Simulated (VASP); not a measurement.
# A VASP study of KScSe2 (PBE): structure first, properties next, part 2 of 5

What structure does KScSe2 take at this level, and what are its properties? The cell is invented: it takes the structure of a Materials Project entry for ScAgSe2 (space group 164 there), with some of its atoms replaced by other elements, volume scaled by an estimate. It may not be a known or stable phase.

VASP 6.6.1, plane waves and PAW; the level of theory is named at each step.

So far, gap on the k-mesh (eV): step 2 (rough relaxation of the start cell) 1.45. The relaxed cell has a = 3.992, c = 7.783 Å (conventional setting).

## 3. Relaxing cell and atoms (PBE)

Level of this step: PBE; plane waves and PAW (Se, Sc_sv, K_sv); invented cell (VASP).

Properties are meant for the cell that this level of theory prefers, so cell and atoms are relaxed first (ISIF = 3) until forces and stress are small; EDIFFG sets the threshold.

Contents of INCAR:

```
SYSTEM = KScSe2
PREC = Accurate
ENCUT = 400
EDIFF = 1E-06
NELM = 100
ISMEAR = -1
SIGMA = 0.05
LREAL = .FALSE.
ALGO = Normal
GGA = PE
NBANDS = 22
LORBIT = 11
LWAVE = .FALSE.
LCHARG = .FALSE.
KPAR = 2
IBRION = 2
NSW = 60
ISIF = 3
EDIFFG = -0.01
```

Contents of POSCAR:

```
KScSe2
1.0
    3.9922854178      0.0000000000      0.0000000000
   -1.9961427089      3.4574202301      0.0000000000
    0.0000000000      0.0000000000      7.7829970613
Se Sc K
2 1 1
Direct
    0.3333333300      0.6666666700      0.1941060751
    0.6666666700      0.3333333300      0.8058939249
    0.0000000000      0.0000000000      0.0000000000
    0.0000000000      0.0000000000      0.5000000000
```

Contents of KPOINTS:

```
Automatic mesh
0
Gamma
8 8 4
0 0 0
```

PAW data sets: Se, Sc_sv and K_sv (PBE family, release 64).

Command:

```bash
$ mpirun -np 2 vasp_std
```

Output:

```text
[... set-up lines as in an earlier step ...]
 entering main loop
       N       E                     dE             d eps       ncg     rms          rms(c)
DAV:   1     0.262223191663E+03    0.26222E+03   -0.11756E+04  1540   0.109E+03
DAV:   2     0.786121403118E+01   -0.25436E+03   -0.24445E+03  1608   0.372E+02
DAV:   3    -0.222220989901E+02   -0.30083E+02   -0.29210E+02  2840   0.105E+02
DAV:   4    -0.232489610891E+02   -0.10269E+01   -0.10239E+01  2078   0.164E+01
DAV:   5    -0.233100921942E+02   -0.61131E-01   -0.61112E-01  2642   0.370E+00    0.874E+00
DAV:   6    -0.207314759214E+02    0.25786E+01   -0.65525E+00  2234   0.229E+01    0.388E+00
DAV:   7    -0.206999684026E+02    0.31508E-01   -0.65192E-01  1930   0.442E+00    0.255E+00
DAV:   8    -0.206855520605E+02    0.14416E-01   -0.16324E-01  1978   0.225E+00    0.456E-01
DAV:   9    -0.206874038164E+02   -0.18518E-02   -0.40540E-02  2600   0.153E+00    0.264E-01
DAV:  10    -0.206875851212E+02   -0.18130E-03   -0.44236E-03  2224   0.765E-01    0.116E-01
DAV:  11    -0.206878585321E+02   -0.27341E-03   -0.11483E-03  2206   0.410E-01    0.660E-02
DAV:  12    -0.206878810929E+02   -0.22561E-04   -0.20310E-04  2484   0.171E-01    0.273E-02
DAV:  13    -0.206879421882E+02   -0.61095E-04   -0.95180E-05  1658   0.555E-02    0.970E-03
DAV:  14    -0.206879436762E+02   -0.14881E-05   -0.10481E-05  2230   0.302E-02    0.431E-03
DAV:  15    -0.206879442574E+02   -0.58117E-06   -0.20528E-06  1446   0.133E-02
   1 F= -.20687944E+02 E0= -.20687944E+02  d E =-.206879E+02
 curvature:   0.00 expect dE= 0.000E+00 dE for cont linesearch  0.000E+00
 trial: gam= 0.00000 g(F)=  0.847E-04 g(S)=  0.288E-05 ort = 0.000E+00 (trialstep = 0.100E+01)
 search vector abs. value=  0.875E-04
 bond charge predicted
       N       E                     dE             d eps       ncg     rms          rms(c)
DAV:   1    -0.206879982713E+02   -0.54595E-04   -0.38821E-03  2006   0.384E-01    0.324E-02
DAV:   2    -0.206880129103E+02   -0.14639E-04   -0.24940E-04  2002   0.905E-02    0.147E-02
DAV:   3    -0.206880108482E+02    0.20621E-05   -0.84808E-06  1790   0.239E-02    0.827E-03
DAV:   4    -0.206880104899E+02    0.35827E-06   -0.35623E-06  1900   0.176E-02
   2 F= -.20688010E+02 E0= -.20688010E+02  d E =-.662325E-04
[...]
3 F= -.20688033E+02 E0= -.20688033E+02  d E =-.889116E-04
 curvature:  -1.12 expect dE=-0.832E-04 dE for cont linesearch -0.776E-06
 trial: gam= 0.93760 g(F)=  0.159E-06 g(S)=  0.741E-04 ort =-0.779E-05 (trialstep = 0.800E+00)
 search vector abs. value=  0.137E-03
 bond charge predicted
       N       E                     dE             d eps       ncg     rms          rms(c)
DAV:   1    -0.206883219423E+02   -0.28824E-03   -0.89262E-03  2028   0.897E-01    0.104E-01
DAV:   2    -0.206881176884E+02    0.20425E-03   -0.60256E-04  2410   0.336E-01    0.383E-02
DAV:   3    -0.206880751548E+02    0.42534E-04   -0.84474E-05  2132   0.576E-02    0.242E-02
DAV:   4    -0.206880680801E+02    0.70747E-05   -0.26741E-05  2776   0.431E-02    0.169E-02
DAV:   5    -0.206880667838E+02    0.12963E-05   -0.92286E-07  1438   0.689E-03    0.411E-03
DAV:   6    -0.206880661620E+02    0.62186E-06   -0.19186E-06  1646   0.768E-03
   4 F= -.20688066E+02 E0= -.20688066E+02  d E =-.329930E-04
 trial-energy change:   -0.000033  1 .order   -0.000035   -0.000054   -0.000016
 step:   1.1332(harm=  1.1332)  dis= 0.00159  next Energy=   -20.688071 (dE=-0.379E-04)
 reached required accuracy - stopping structural energy minimisation
```

It took 1.8 min on 2 MPI ranks of AMD EPYC 7R43, shared host; peak memory 0.39 GiB; 3.6 min of CPU time.

Parts of OUTCAR (step 3):

```text
  LATTYP: Found a hexagonal cell.
 ALAT       =     3.9922854178
 C/A-ratio  =     1.9495091775

The static configuration has the point symmetry D_3d.

 Found     35 irreducible k-points:

   k-points           NKPTS =     35   k-points in BZ     NKDIM =     35   number of bands    NBANDS=     22

   dimension x,y,z NGX =    28 NGY =   28 NGZ =   54
   dimension x,y,z NGXF=    56 NGYF=   56 NGZF=  108

   ENCUT  =  400.0 eV  29.40 Ry    5.42 a.u.   6.51  6.51 12.69*2*pi/ulx,y,z

   NELECT =      32.0000    total number of electrons

 E-fermi :   2.8035

 k-point     1 :       0.0000    0.0000    0.0000
  band No.  band energies     occupation
    ...
     12       0.4543      2.00000
     13       0.4543      2.00000
     14       1.4869      2.00000
     15       2.1204      2.00000
     16       2.1204      2.00000
     17       3.9092      0.00000
     18       4.0474      0.00000
     19       4.0474      0.00000
     20       5.1260      0.00000
     21       5.9078      0.00000
    ...

 k-point     2 :       0.1250    0.0000    0.0000
  band No.  band energies     occupation
    ...
     12       0.1180      2.00000
     13       0.4762      2.00000
     14       1.2824      2.00000
     15       1.5886      2.00000
     16       1.8539      2.00000
     17       3.9419      0.00000
     18       4.1792      0.00000
     19       4.2978      0.00000
     20       5.4662      0.00000
     21       5.7837      0.00000
    ...

  Total        0.0132459      0.0132459      0.0312556      0.0000000     -0.0000000      0.0000000
  in kB        0.1974217      0.1974217      0.4658459      0.0000000     -0.0000000      0.0000000
  external PRESSURE =       0.2868964 kB  Pullay stress =       0.0000000 kB

  energy-cutoff  :      400.00
  volume of cell :      107.50
      direct lattice vectors                 reciprocal lattice vectors
     3.993610769 -0.000000000  0.000000000     0.250399966  0.144568503 -0.000000000
    -1.996805384  3.458568017 -0.000000000     0.000000000  0.289137006 -0.000000000
     0.000000000  0.000000000  7.782777503     0.000000000  0.000000000  0.128488833

 POSITION                                       TOTAL-FORCE (eV/Angst)
 -----------------------------------------------------------------------------------
     -0.00000      2.30571      1.50636         0.000000      0.000000      0.002736
      1.99681      1.15286      6.27641        -0.000000     -0.000000     -0.002736
      3.99361     -0.00000      0.00000         0.000000     -0.000000      0.000000
      3.99361     -0.00000      3.89139         0.000000      0.000000      0.000000
 -----------------------------------------------------------------------------------
    total drift:                                0.000000     -0.000000     -0.000000

  FREE ENERGIE OF THE ION-ELECTRON SYSTEM (eV)
  ---------------------------------------------------
  free  energy   TOTEN  =       -20.6880661620 eV

  energy  without entropy=      -20.6880661041  energy(sigma->0) =      -20.68806613

 total charge
# of ion       s       p       d       tot
------------------------------------------
    1        1.438   2.455   0.011   3.905
    2        1.438   2.455   0.011   3.905
    3        2.182   6.141   0.928   9.251
    4        1.962   5.579   0.035   7.576
--------------------------------------------------
tot          7.021  16.631   0.984  24.636

[... 2 parts as in an earlier step ...]

[... 7 further parts left out ...]
```

CONTCAR:

```
KScSe2
   1.00000000000000
     3.9936107685464410   -0.0000000000000000    0.0000000000000000
    -1.9968053842732205    3.4585680171559705   -0.0000000000000000
     0.0000000000000000    0.0000000000000000    7.7827775026765229
  Se              Sc              K
     2     1     1
Direct
     0.3333333300000021    0.6666666699999979    0.1935507778939885
     0.6666666699999979    0.3333333300000021    0.8064492221060114
     1.0000000000000000    0.0000000000000000    0.0000000000000000
     1.0000000000000000    0.0000000000000000    0.5000000000000000
```

Little changed from the start: no atom moved by 0.005 Å and no cell edge by 0.1 %.

This step gave:

| Property | Result |
| --- | --- |
| irreducible k-points | 35 |
| free energy (TOTEN) | -20.69 eV |
| Fermi energy | 2.804 eV |
| pressure | 0.02869 GPa |
| conduction bottom at k | 0.5, 0, 0 |
| SCF cycles over all ionic steps | 29 |
| gap on the k-mesh | 1.406 eV |
| least direct gap on the k-mesh | 1.789 eV |

It ends with a largest force of 0.003 eV/Å and a pressure of 0.03 GPa.

## 4. Single point with fields (PBE)

A single point on the relaxed cell gives a clean self-consistent state, with density, ELF and potential written out.

Changes to INCAR since step 3:

```diff
@@ -13,7 +13,5 @@
 LWAVE = .FALSE.
-LCHARG = .FALSE.
-KPAR = 2
-IBRION = 2
-NSW = 60
-ISIF = 3
-EDIFFG = -0.01
+LCHARG = .TRUE.
+ISIF = 2
+LELF = .TRUE.
+LVHAR = .TRUE.
```

Contents of POSCAR:

```
KScSe2
1.0
    3.9936107685      0.0000000000      0.0000000000
   -1.9968053843      3.4585680172      0.0000000000
    0.0000000000      0.0000000000      7.7827775027
Se Sc K
2 1 1
Direct
    0.3333333300      0.6666666700      0.1935507779
    0.6666666700      0.3333333300      0.8064492221
    0.0000000000      0.0000000000      0.0000000000
    0.0000000000      0.0000000000      0.5000000000
```

KPOINTS is that of step 3.

Command:

```bash
$ mpirun -np 2 vasp_std
```

Output:

```text
[banner, memory and clock lines left out]
running    2 mpi-ranks, on    1 nodes
 distrk:  each k-point on    2 cores,    1 groups
 distr:  one band on    1 cores,    2 groups

 POSCAR found type information on POSCAR SeScK
 POSCAR found :  3 types and       4 ions
 LDA part: xc-table for (Slater+PW92), standard interpolation
 POSCAR, INCAR and KPOINTS ok, starting setup
 FFT: planning ... GRIDC
 FFT: planning ... GRID_SOFT
 FFT: planning ... GRID
 WAVECAR not read
 entering main loop
       N       E                     dE             d eps       ncg     rms          rms(c)
DAV:   1     0.267411993142E+03    0.26741E+03   -0.11833E+04  1540   0.110E+03
DAV:   2     0.580483247354E+01   -0.26161E+03   -0.25163E+03  1660   0.376E+02
DAV:   3    -0.223418979122E+02   -0.28147E+02   -0.27195E+02  2850   0.103E+02
DAV:   4    -0.232459788534E+02   -0.90408E+00   -0.90112E+00  2096   0.153E+01
DAV:   5    -0.233051926606E+02   -0.59214E-01   -0.59191E-01  2582   0.350E+00    0.874E+00
DAV:   6    -0.207323944845E+02    0.25728E+01   -0.65465E+00  2234   0.229E+01    0.388E+00
DAV:   7    -0.207003798625E+02    0.32015E-01   -0.64605E-01  1866   0.438E+00    0.254E+00
DAV:   8    -0.206858373972E+02    0.14542E-01   -0.16504E-01  2000   0.227E+00    0.456E-01
DAV:   9    -0.206875481661E+02   -0.17108E-02   -0.41171E-02  2544   0.157E+00    0.267E-01
DAV:  10    -0.206877189675E+02   -0.17080E-03   -0.44202E-03  2176   0.767E-01    0.116E-01
DAV:  11    -0.206880067392E+02   -0.28777E-03   -0.11329E-03  2194   0.402E-01    0.649E-02
DAV:  12    -0.206880318134E+02   -0.25074E-04   -0.18884E-04  2460   0.161E-01    0.269E-02
DAV:  13    -0.206880945726E+02   -0.62759E-04   -0.97476E-05  1612   0.535E-02    0.976E-03
DAV:  14    -0.206880959961E+02   -0.14235E-05   -0.97645E-06  2262   0.305E-02    0.404E-03
DAV:  15    -0.206880966493E+02   -0.65319E-06   -0.17945E-06  1408   0.109E-02
   1 F= -.20688097E+02 E0= -.20688097E+02  d E =-.577229E-07
```

It took 70 s on 2 MPI ranks; peak memory 0.31 GiB.

OUTCAR, selected parts (step 4):

```text
  LATTYP: Found a hexagonal cell.
 ALAT       =     3.9936107685
 C/A-ratio  =     1.9488072208

The static configuration has the point symmetry D_3d.

 Found     35 irreducible k-points:

   NELECT =      32.0000    total number of electrons

 E-fermi :   2.8035

 k-point     1 :       0.0000    0.0000    0.0000
  band No.  band energies     occupation
    ...
     12       0.4543      2.00000
     13       0.4543      2.00000
     14       1.4869      2.00000
     15       2.1203      2.00000
     16       2.1203      2.00000
     17       3.9093      0.00000
     18       4.0476      0.00000
     19       4.0476      0.00000
     20       5.1259      0.00000
     21       5.9079      0.00000
    ...

 k-point     2 :       0.1250    0.0000    0.0000
  band No.  band energies     occupation
    ...
     12       0.1180      2.00000
     13       0.4763      2.00000
     14       1.2824      2.00000
     15       1.5886      2.00000
     16       1.8539      2.00000
     17       3.9421      0.00000
     18       4.1793      0.00000
     19       4.2980      0.00000
     20       5.4663      0.00000
     21       5.7837      0.00000
    ...

  Total        0.0107779      0.0107779      0.0284134     -0.0000000     -0.0000000     -0.0000000
  in kB        0.1606376      0.1606376      0.4234835     -0.0000000     -0.0000000     -0.0000000
  external PRESSURE =       0.2482529 kB  Pullay stress =       0.0000000 kB

  energy-cutoff  :      400.00
  volume of cell :      107.50
      direct lattice vectors                 reciprocal lattice vectors
     3.993610768  0.000000000  0.000000000     0.250399966  0.144568503  0.000000000
    -1.996805384  3.458568017  0.000000000     0.000000000  0.289137006  0.000000000
     0.000000000  0.000000000  7.782777503     0.000000000  0.000000000  0.128488833

 POSITION                                       TOTAL-FORCE (eV/Angst)
 -----------------------------------------------------------------------------------
     -0.00000      2.30571      1.50636         0.000000      0.000000      0.003017
      1.99681      1.15286      6.27641        -0.000000      0.000000     -0.003017
      0.00000      0.00000      0.00000         0.000000      0.000000      0.000000
      0.00000      0.00000      3.89139         0.000000      0.000000      0.000000
 -----------------------------------------------------------------------------------
    total drift:                                0.000000      0.000000      0.000000

  FREE ENERGIE OF THE ION-ELECTRON SYSTEM (eV)
  ---------------------------------------------------
  free  energy   TOTEN  =       -20.6880966493 eV

  energy  without entropy=      -20.6880965916  energy(sigma->0) =      -20.68809662

 total charge
# of ion       s       p       d       tot
------------------------------------------
    1        1.438   2.456   0.011   3.905
    2        1.438   2.456   0.011   3.905
    3        2.182   6.141   0.928   9.251
    4        1.962   5.579   0.035   7.576
--------------------------------------------------
tot          7.021  16.631   0.984  24.636

[... 4 parts as in an earlier step ...]

[... 7 further parts left out ...]
```

Numbers from this step:

```yaml
scf_cycles: 15
pressure: 0.02483 GPa
gap_on_the_k_mesh: 1.407 eV
```

Valence electrons inside each PAW sphere by angular momentum. Sphere charges, by row:

```tsv
atom	s (e)	p (e)	d (e)	tot (e)
Se1	1.438	2.456	0.011	3.905
Se2	1.438	2.456	0.011	3.905
Sc3	2.182	6.141	0.928	9.251
K4	1.962	5.579	0.035	7.576
```

ELF in the ac plane at fractional y = 0.000, with atoms of Sc and K within 0.2 Å of it. It is the smooth field of the valence electrons, not physical close to the nuclei.

Values, 24 rows by 14 columns, each cell a mean:
```
0.83 0.80 0.66 0.30 0.08 0.16 0.24 0.26 0.23 0.12 0.10 0.42 0.74 0.81
0.72 0.67 0.45 0.17 0.18 0.39 0.50 0.52 0.48 0.32 0.14 0.23 0.55 0.69
0.32 0.26 0.14 0.17 0.42 0.65 0.70 0.71 0.70 0.60 0.34 0.14 0.17 0.28
0.04 0.05 0.13 0.37 0.62 0.74 0.77 0.77 0.76 0.72 0.56 0.28 0.09 0.05
0.04 0.08 0.22 0.46 0.66 0.75 0.77 0.78 0.77 0.73 0.61 0.39 0.15 0.06
0.05 0.08 0.19 0.40 0.60 0.72 0.76 0.77 0.75 0.69 0.55 0.34 0.14 0.07
0.03 0.04 0.09 0.23 0.45 0.63 0.70 0.72 0.69 0.58 0.38 0.17 0.06 0.03
0.07 0.05 0.04 0.07 0.20 0.44 0.59 0.63 0.57 0.36 0.15 0.05 0.04 0.06
0.59 0.50 0.27 0.08 0.05 0.13 0.30 0.38 0.26 0.09 0.04 0.12 0.36 0.54
0.81 0.80 0.69 0.38 0.09 0.04 0.09 0.13 0.07 0.04 0.15 0.49 0.75 0.80
0.67 0.76 0.82 0.69 0.28 0.04 0.02 0.02 0.02 0.08 0.41 0.75 0.81 0.73
0.39 0.61 0.81 0.77 0.42 0.06 0.01 0.01 0.02 0.14 0.55 0.80 0.77 0.54
0.53 0.69 0.82 0.74 0.36 0.05 0.01 0.02 0.02 0.11 0.49 0.79 0.80 0.64
0.80 0.82 0.78 0.53 0.15 0.03 0.04 0.07 0.04 0.05 0.24 0.63 0.81 0.81
0.72 0.66 0.44 0.16 0.05 0.09 0.21 0.28 0.18 0.06 0.06 0.24 0.53 0.68
0.24 0.18 0.08 0.04 0.10 0.30 0.48 0.54 0.45 0.22 0.07 0.05 0.11 0.20
0.03 0.03 0.06 0.16 0.37 0.59 0.68 0.70 0.66 0.53 0.30 0.12 0.04 0.03
0.04 0.06 0.15 0.34 0.56 0.69 0.74 0.75 0.73 0.66 0.50 0.28 0.11 0.05
0.05 0.09 0.22 0.45 0.65 0.74 0.77 0.78 0.77 0.72 0.60 0.38 0.16 0.07
0.03 0.05 0.17 0.42 0.65 0.75 0.77 0.78 0.77 0.73 0.60 0.34 0.11 0.04
0.14 0.11 0.10 0.24 0.53 0.70 0.74 0.74 0.74 0.66 0.45 0.18 0.09 0.12
0.62 0.55 0.32 0.14 0.25 0.51 0.60 0.61 0.59 0.44 0.19 0.16 0.40 0.57
0.80 0.77 0.61 0.25 0.10 0.23 0.32 0.35 0.31 0.18 0.10 0.36 0.69 0.79
0.85 0.82 0.70 0.34 0.07 0.10 0.16 0.18 0.15 0.08 0.11 0.47 0.76 0.84
```
Columns run along a (4.0 Å), rows up along c (7.8 Å). Atoms in or near the plane, at fractional coordinates: Sc at (0.00, 0.00), K at (0.00, 0.50).

Electrostatic potential energy in the ac plane at fractional y = 0.000, with atoms of Sc and K within 0.2 Å of it. With pseudopotentials it is smooth inside the atoms' cores, unlike the true potential.

Values in eV, 24 rows by 14 columns, each cell a mean:
```
-26 -26 -22 -13  -4   0   2   2   2  -1  -6 -16 -24 -26
-24 -22 -16  -8  -2   1   2   2   2   0  -3 -10 -18 -23
-14 -12  -7  -3   0   1   1   1   1   1  -1  -4  -9 -13
 -4  -3  -1   0   1   1   0  -1   0   1   1   0  -2  -3
  0   1   1   2   2   1  -1  -1  -1   1   2   2   1   1
  2   2   2   3   2   1   0   0   0   2   3   3   2   2
  2   2   2   3   3   2   2   2   2   2   3   2   2   2
  0   0   1   2   2   3   3   2   3   2   2   2   1   0
 -6  -5  -2   0   1   2   2   3   2   2   1  -1  -3  -5
-12 -10  -7  -3   0   1   2   2   2   1  -1  -5  -9 -11
-18 -16 -11  -7  -2   0   1   2   1   0  -3  -8 -13 -16
-22 -19 -14  -9  -3   0   1   1   1  -1  -5 -10 -15 -20
-20 -18 -13  -8  -3   0   1   1   1  -1  -4  -9 -14 -18
-14 -13  -9  -5  -1   1   2   2   1   0  -2  -6 -10 -13
 -8  -7  -4  -1   1   2   2   2   2   1   0  -2  -5  -7
 -2  -1   0   1   2   2   3   3   3   2   2   1  -1  -2
  1   1   2   2   3   2   2   2   2   2   3   2   2   1
  2   2   3   3   3   2   1   0   1   2   3   3   2   2
  1   2   2   2   2   1  -1  -1   0   1   2   2   2   1
 -2  -1   0   1   1   0  -1  -1   0   1   1   1  -1  -2
 -9  -8  -4  -1   0   1   0   0   0   1   0  -2  -5  -8
-21 -19 -13  -6  -1   1   2   2   1   0  -2  -8 -15 -20
-25 -25 -20 -11  -4   0   2   2   2  -1  -5 -14 -22 -25
-26 -26 -23 -14  -5   0   2   3   2  -1  -7 -17 -25 -26
```
Columns run along a (4.0 Å; values clipped at the 3rd and 97th percentile), rows up along c (7.8 Å). Atoms in or near the plane, at fractional coordinates: Sc at (0.00, 0.00), K at (0.00, 0.50).

Valence density in the ac plane at fractional y = 0.000, with atoms of Sc and K within 0.2 Å of it. It is the smooth field of the valence electrons, not physical close to the nuclei.

Ten steps, logarithmic in the rise over the least value, from '0' (0.02 × 1e0 e/Å³) to '9' (9.25 × 1e0 e/Å³), each cell a mean:
```
98642111112479
77522122212357
43222222222233
11112223222111
00112233222110
00011222221100
00011122211000
10000111110001
33210000000123
65421000001346
87641000002467
88642000012578
87642000002578
76531000001356
44210000001234
11100011100011
00001111111000
00011222221100
00112223221100
11112233222111
22212222222122
65422222222246
98632111112478
99742111112589
```
Columns run along a (4.0 Å), rows up along c (7.8 Å). Atoms in or near the plane, at fractional coordinates: Sc at (0.00, 0.00), K at (0.00, 0.50).

In this run the pressure is 0.02 GPa, small enough to go on.

(Part 2 of 5 ends here.)

[Lines on the potential files, build, host, timing and source positions are cut from VASP's logs without a mark.]

[Logs are printed without paths, hosts, clocks, repeated set-up lines and the standing remarks that a program may print on its own settings, such as how far it seeks lower states.]

[Hosts, paths, dates, database ids (printed as entryN), source tags and the programs' standing remarks are cut or masked in the printed files.]

[A measured line is paired with the nearest computed mode of its activity, which favours agreement.]

[In band tables of VASP the shares of atoms and orbitals are scaled to a sum of 1 inside the atoms' spheres.]
